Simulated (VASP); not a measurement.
# LaAg (Pm-3m) in VASP: a series of runs, part 2 of 2

VASP 6.6.1. Earlier steps stand in the parts before.

**3. Relaxation of cell and atoms, PBEsol**

This run uses another cell than the first one, of 26.58 Å³/atom.

Input file INCAR:

```
SYSTEM = LaAg
  ALGO = Normal
  EDIFF = 1E-7
  EDIFFG = -0.02
  ENCUT = 500
  GGA = PS
  GGA_COMPAT = .FALSE.
  IBRION = 2
  ISIF = 3
  ISMEAR = 1
  LASPH = .TRUE.
  LCHARG = .FALSE.
  LMAXMIX = 6
  LREAL = .FALSE.
  LWAVE = .FALSE.
  NELM = 200
  NELMIN = 4
  NSW = 80
  PREC = Accurate
  SIGMA = 0.1
```

Input file KPOINTS:

```
k-points
0
G
  6 6 6
  0 0 0
```

Input file POSCAR:

```
LaAg
1.0
    3.7600000000      0.0000000000      0.0000000000
    0.0000000000      3.7600000000      0.0000000000
    0.0000000000      0.0000000000      3.7600000000
La Ag
1 1
Direct
    0.5000000000      0.5000000000      0.5000000000
    0.0000000000      0.0000000000      0.0000000000
```

Potentials or basis: VASP PAW PBE potentials, release 64 (La, Ag).

On the command line:

```bash
$ cat potpaw_PBE.64/La/POTCAR potpaw_PBE.64/Ag/POTCAR > POTCAR
$ mpirun -np 1 vasp_std > vasp.out
```

OUTCAR:

```text
SYSTEM = LaAg
   EDIFF = 1E-7
   EDIFFG = -0.02
   ENCUT = 500
   GGA = PS
   IBRION = 2
   ISIF = 3
   ISMEAR = 1
   LASPH = .TRUE.
   LREAL = .FALSE.
   NELM = 200
   NELMIN = 4
   NSW = 80
   PREC = Accurate

 ion  position               nearest neighbor table
   1  0.500  0.500  0.500-   2 3.26   2 3.26   2 3.26   2 3.26   2 3.26   2 3.26   2 3.26   2 3.26

   2  0.000  0.000  0.000-   1 3.26   1 3.26   1 3.26   1 3.26   1 3.26   1 3.26   1 3.26   1 3.26

  LATTYP: Found a simple cubic cell.
 ALAT       =     3.7600000000

  Lattice vectors:

 A1 = (   3.7600000000,   0.0000000000,   0.0000000000)
 A2 = (   0.0000000000,   3.7600000000,   0.0000000000)
 A3 = (   0.0000000000,   0.0000000000,   3.7600000000)

Analysis of symmetry for initial positions (statically):
=====================================================================
 Subroutine PRICEL returns:
 Original cell was already a primitive cell.

 Routine SETGRP: Setting up the symmetry group for a
 simple cubic supercell.

 Subroutine GETGRP returns: Found 48 space group operations
 (whereof 48 operations were pure point group operations)
 out of a pool of 48 trial point group operations.

The static configuration has the point symmetry O_h .

Analysis of symmetry for dynamics (positions and initial velocities):
=====================================================================
 Subroutine PRICEL returns:
 Original cell was already a primitive cell.

 Routine SETGRP: Setting up the symmetry group for a
 simple cubic supercell.

 Subroutine GETGRP returns: Found 48 space group operations
 (whereof 48 operations were pure point group operations)
 out of a pool of 48 trial point group operations.

The dynamic configuration has the point symmetry O_h .

 Subroutine INISYM returns: Found 48 space group operations
 (whereof 48 operations are pure point group operations),
 and found     1 'primitive' translations

----------------------------------------------------------------------------------------

                                     Primitive cell

  volume of cell :      53.1574

  direct lattice vectors                    reciprocal lattice vectors
     3.760000000  0.000000000  0.000000000     0.265957447  0.000000000  0.000000000
     0.000000000  3.760000000  0.000000000     0.000000000  0.265957447  0.000000000
     0.000000000  0.000000000  3.760000000     0.000000000  0.000000000  0.265957447

  length of vectors
     3.760000000  3.760000000  3.760000000     0.265957447  0.265957447  0.265957447

  position of ions in fractional coordinates (direct lattice)
     0.500000000  0.500000000  0.500000000
     0.000000000  0.000000000  0.000000000

  ion indices of the primitive-cell ions
   primitive index   ion index
                 1           1
                 2           2

----------------------------------------------------------------------------------------

 KPOINTS: k-points

Automatic generation of k-mesh.
 Grid dimensions read from file:
 generate k-points for:    6    6    6

 Generating k-lattice:

[... 39 lines left out ...]
   number of dos      NEDOS =    301   number of ions     NIONS =      2
   total plane-waves  NPLWV =  21952
   dimension x,y,z NGX =    28 NGY =   28 NGZ =   28
   dimension x,y,z NGXF=    56 NGYF=   56 NGZF=   56
   ions per type =               1   1
   NGX,Y,Z   is equivalent  to a cutoff of  12.38, 12.38, 12.38 a.u.
   NGXF,Y,Z  is equivalent  to a cutoff of  24.76, 24.76, 24.76 a.u.
 SYSTEM =  LaAg
   PREC   = accura    normal or accurate (medium, high low for compatibility)
   ISTART =      0    job   : 0-new  1-cont  2-samecut
   ICHARG =      2    charge: 1-file 2-atom 10-const
   ISPIN  =      1    spin polarized calculation?
   LNONCOLLINEAR =      F non collinear calculations
   LSORBIT =      F    spin-orbit coupling
   LASPH  =      T    aspherical Exc in radial PAW
   ENCUT  =  500.0 eV  36.75 Ry    6.06 a.u.   6.86  6.86  6.86*2*pi/ulx,y,z
   NELM   =    200;   NELMIN=  4; NELMDL= -5     # of ELM steps
   EDIFF  = 0.1E-06   stopping-criterion for ELM
   LREAL  =      F    real-space projection
   EDIFFG = -.2E-01   stopping-criterion for IOM
   NSW    =     80    number of steps for IOM
   IBRION =      2    ionic relax: 0-MD 1-quasi-New 2-CG
   NFREE  =      1    steps in history (QN), initial steepest desc. (CG)
   ISIF   =      3    stress and relaxation
   ISYM   =      2    0-nonsym 1-usesym 2-fastsym
   POTIM  = 0.5000    time-step for ionic-motion
   TEBEG  =    0.0;   TEEND  =   0.0 temperature during run
   PSTRESS=    0.0 pullay stress
   NELECT =      22.0000    total number of electrons
   NUPDOWN=      -1.0000    fix difference up-down
   EMIN   =  10.00;   EMAX   =-10.00  energy-range for DOS
   EFERMI =   0.00;   METHOD = LEGACY
   ISMEAR =     1;   SIGMA  =   0.10  broadening in eV -4-tet -1-fermi 0-gaus
   EFERMI_NEDOS =   21; number of points for ismear=-14 and -15
   IALGO  =     38    algorithm
   IMIX   =      4    mixing-type and parameters
     AMIX     =   0.40;   BMIX     =  1.00
     AMIX_MAG =   1.60;   BMIX_MAG =  1.00
  volume/ion in A,a.u.               =      26.58       179.36
  Fermi-wavevector in a.u.,A,eV,Ry     =   1.220004  2.305473 20.251040  1.488409
  Thomas-Fermi vector in A             =   2.355236
   LORBIT       =      0    0 simple, 1 ext, 2 COOP (PROOUT), +10 PAW based schemes
   GGA     = PS    functional components
   LHFCALC =     F    Hartree Fock is set to
   AEXX    =    0.0000 exact exchange contribution
   IVDW    =     0    specifies the selected vdW correction
   LEPSILON=     F    determine dielectric tensor
   LRPA    =     F    only Hartree local field effects (RPA)
 conjugate gradient relaxation of ions
 non-spin polarized calculation
 Methfessel and Paxton  Order N= 1 SIGMA  =   0.10
  energy-cutoff  :      500.00
  volume of cell :       53.16
 maximum number of plane-waves:      1376
 NGX is ok and might be reduce to    28
   NGX = 13   NGY = 13   NGZ = 13

 number of electron      21.9999985 magnetization

 Free energy of the ion-electron system (eV)
  ---------------------------------------------------
  ext. energy  EPLUGINS =         0.00000000
  ---------------------------------------------------
  free energy    TOTEN  =        -9.08626561 eV

  energy without entropy =       -9.08892142  energy(sigma->0) =       -9.08715088

 E-fermi :   8.2529     XC(G=0): -10.6558

 val. band max:        8.2081007563   @ k =   0.3333   0.0000   0.0000
 cond. band min:       8.3175129627   @ k =   0.5000   0.5000   0.1667
 fundamental gap:      0.1094122064
 Fermi energy:         8.2529226131

 k-point     1 :       0.0000    0.0000    0.0000
  band No.  band energies     occupation
      1     -24.7437      2.00000
      2      -8.0821      2.00000
      3      -8.0821      2.00000
      4      -8.0821      2.00000
      5       2.9297      2.00000
      6       2.9297      2.00000
      7       2.9740      2.00000
      8       3.5929      2.00000
      9       3.5929      2.00000
     10       3.5929      2.00000
     11       8.4436     -0.02138
     12       8.4436     -0.02138
     13       9.9739     -0.00000
     14       9.9742     -0.00000
[... 329 lines left out ...]
      2      -8.6627      2.00000
      3      -8.6627      2.00000
      4      -8.6627      2.00000
      5       3.5371      2.00000
      6       3.5371      2.00000
      7       3.5371      2.00000
      8       3.9996      2.00000
      9       3.9996      2.00000
     10       6.5279      2.00000
     11       6.5279      2.00000
     12       6.5279      2.00000
     13       8.3980     -0.05956
     14      10.0296     -0.00000
     15      10.0296     -0.00000

------------------------ aborting loop because EDIFF is reached ----------------------------------------

  FORCE on cell =-STRESS in cart. coord.  units (eV):
  Direction    XX          YY          ZZ          XY          YZ          ZX
  --------------------------------------------------------------------------------------
  -------------------------------------------------------------------------------------
  Total        0.0296385      0.0296385      0.0296385     -0.0000000     -0.0000000     -0.0000000
  in kB        0.8933128      0.8933128      0.8933128     -0.0000000     -0.0000000     -0.0000000
  external PRESSURE =       0.8933128 kB  Pullay stress =       0.0000000 kB

 VOLUME and BASIS-vectors are now :
 -----------------------------------------------------------------------------
  energy-cutoff  :      500.00
  volume of cell :       53.16
      direct lattice vectors                 reciprocal lattice vectors
     3.760000000  0.000000000  0.000000000     0.265957447  0.000000000  0.000000000
     0.000000000  3.760000000  0.000000000     0.000000000  0.265957447  0.000000000
     0.000000000  0.000000000  3.760000000     0.000000000  0.000000000  0.265957447

 POSITION                                       TOTAL-FORCE (eV/Angst)
 -----------------------------------------------------------------------------------
      1.88000      1.88000      1.88000         0.000000      0.000000      0.000000
      0.00000      0.00000      0.00000         0.000000      0.000000      0.000000
 -----------------------------------------------------------------------------------
    total drift:                               -0.000000      0.000000      0.000000

  FREE ENERGIE OF THE ION-ELECTRON SYSTEM (eV)
  ---------------------------------------------------
  free  energy   TOTEN  =        -9.0862656115 eV

  energy  without entropy=       -9.0889214183  energy(sigma->0) =       -9.08715088

 reached required accuracy - stopping structural energy minimisation
```

CONTCAR:

```text
LaAg
   1.00000000000000
     3.7599999999999998    0.0000000000000000    0.0000000000000000
     0.0000000000000000    3.7599999999999998    0.0000000000000000
     0.0000000000000000    0.0000000000000000    3.7599999999999998
  La              Ag
     1     1
Direct
     0.5000000000000000    0.5000000000000000    0.5000000000000000
     0.0000000000000000    0.0000000000000000    0.0000000000000000

  0.00000000E+00  0.00000000E+00  0.00000000E+00
  0.00000000E+00  0.00000000E+00  0.00000000E+00
```

It took 20 s on 1 thread of Intel Xeon (Emerald Rapids), shared host; peak memory 0.17 GiB.

What came out:

- Free energy: -9.0863 eV
- Pressure after relaxing: 0.1 GPa
- Band gap on the k mesh: zero (bands 11 and 12 overlap by 2.63 eV)

Final structure:
```xyz
2
Lattice="3.7600 0.0000 0.0000 0.0000 3.7600 0.0000 0.0000 0.0000 3.7600" Properties=species:S:1:pos:R:3 pbc="T T T"
La    1.8800    1.8800    1.8800
Ag    0.0000    0.0000    0.0000
```

Caveat: the relaxation stopped at its first step, so nothing moved; the PAW data sets were made with another functional, which shifts forces and pressure a little; spin-orbit coupling is left out, which moves the levels of the heavy elements.

**4. Relaxation of cell and atoms, PBEsol, target pressure 30 GPa, at which the enthalpy is minimised**

This run uses another cell than the first one, of 26.58 Å³/atom.

Input file INCAR:

```
  PREC = Accurate
  ENCUT = 500
  EDIFF = 1E-7
  ISMEAR = 1
  SIGMA = 0.1
  LREAL = F
  LASPH = T
  NELM = 200
  ALGO = Normal
  ISIF = 3
  LWAVE = F
  LCHARG = F
  GGA = PS
  IBRION = 2
  NSW = 80
  EDIFFG = -0.02
  PSTRESS = 300.0
  GGA_COMPAT = F
  NELMIN = 4
  LMAXMIX = 6
```

Input file KPOINTS:

```
regular mesh
0
Gamma
  6 6 6
```

POSCAR is that of step 3.

On the command line:

```bash
$ cat potpaw_PBE.64/La/POTCAR potpaw_PBE.64/Ag/POTCAR > POTCAR
$ mpirun -np 1 vasp_std > vasp.out
```

Wall time 1.9 min (1 thread of Intel Xeon (Emerald Rapids), shared host); peak memory 0.19 GiB.

Results (log left out):

- Free energy: -8.0858 eV
- Relaxed volume: 19.91 Å³/atom
- Relaxed cell: a = 3.415 Å, b = 3.415 Å, c = 3.415 Å, α = 90.00°, β = 90.00°, γ = 90.00°
- Space group after relaxing (to 0.1 Å): Pm-3m (No. 221)
- Energy change on relaxing (the run minimises the enthalpy): +500.2 meV/atom
- Ionic steps: 5
- Pressure after relaxing: 30.0 GPa
- Band gap on the k mesh: zero (bands 11 and 12 overlap by 4.03 eV)

The path:
```csv
step,energy change (eV),largest force (eV/Å),pressure (GPa),volume (Å³)
1,0.0000,0.0000,0.09,53.16
2,12.1141,0.0000,266.67,23.39
3,0.6514,0.0000,22.29,41.96
4,0.8365,0.0000,26.48,40.74
5,1.0004,0.0000,30.05,39.81
```

Final structure:
```
CELL_PARAMETERS angstrom
3.41454 0.00000 0.00000
0.00000 3.41454 0.00000
0.00000 0.00000 3.41454
ATOMIC_POSITIONS crystal
La 0.50000 0.50000 0.50000
Ag 0.00000 0.00000 0.00000
```

Levels at points of the mesh, in eV from the Fermi level:
| k point | band 9 | band 10 | band 11 | band 12 | band 13 | band 14 |
| --- | --- | --- | --- | --- | --- | --- |
| (0.00, 0.00, 0.00) | -5.71 | -5.71 | 0.14 | 0.14 | 2.34 | 2.34 |
| (0.50, 0.00, 0.00) | -5.50 | -2.55 | -1.17 | -0.74 | 1.38 | 2.35 |
| (0.50, 0.50, 0.00) | -5.06 | -3.20 | 1.23 | 1.23 | 1.29 | 2.29 |
| (0.50, 0.50, 0.50) | -5.03 | -2.80 | -2.80 | -2.80 | 0.13 | 2.52 |

Caveat: the cell is relaxed towards a set pressure, so the run minimises the enthalpy, not the energy; the volume moved by over 15 % at a fixed basis, so the end points are rough; the PAW data sets were made with another functional, which shifts forces and pressure a little; spin-orbit coupling is left out, which moves the levels of the heavy elements.

**5. The runs side by side**

```csv
task,cell,gap on the mesh (eV),pressure (GPa)
single point,"a = 3.417 Å, 2 atoms",none,29.7
relaxation of cell and atoms,"relaxed from a = 3.760 Å, 2 atoms",none,0.1
relaxation of cell and atoms,"relaxed to 30 GPa from a = 3.760 Å, 2 atoms",none,30.0
```

Alike in all rows: level PBEsol; potentials or basis VASP PAW PBE potentials, release 64 (La, Ag); no spin polarisation; k mesh 6 × 6 × 6; cutoff (eV) 500; smearing methfessel-paxton 0.1 eV.

Caveats: the PAW data sets were made with another functional, which shifts forces and pressure a little; spin-orbit coupling is left out, which moves the levels of the heavy elements; the cell stands under pressure (at least some runs); the relaxation stopped at its first step, so nothing moved (at least some runs); the cell is relaxed towards a set pressure, so the run minimises the enthalpy, not the energy (at least some runs); the volume moved by over 15 % at a fixed basis, so the end points are rough (at least some runs).

Absolute energies hang on the potentials; compare differences alone.

The gap in the log of VASP goes by the Fermi energy; the results here count the filled bands.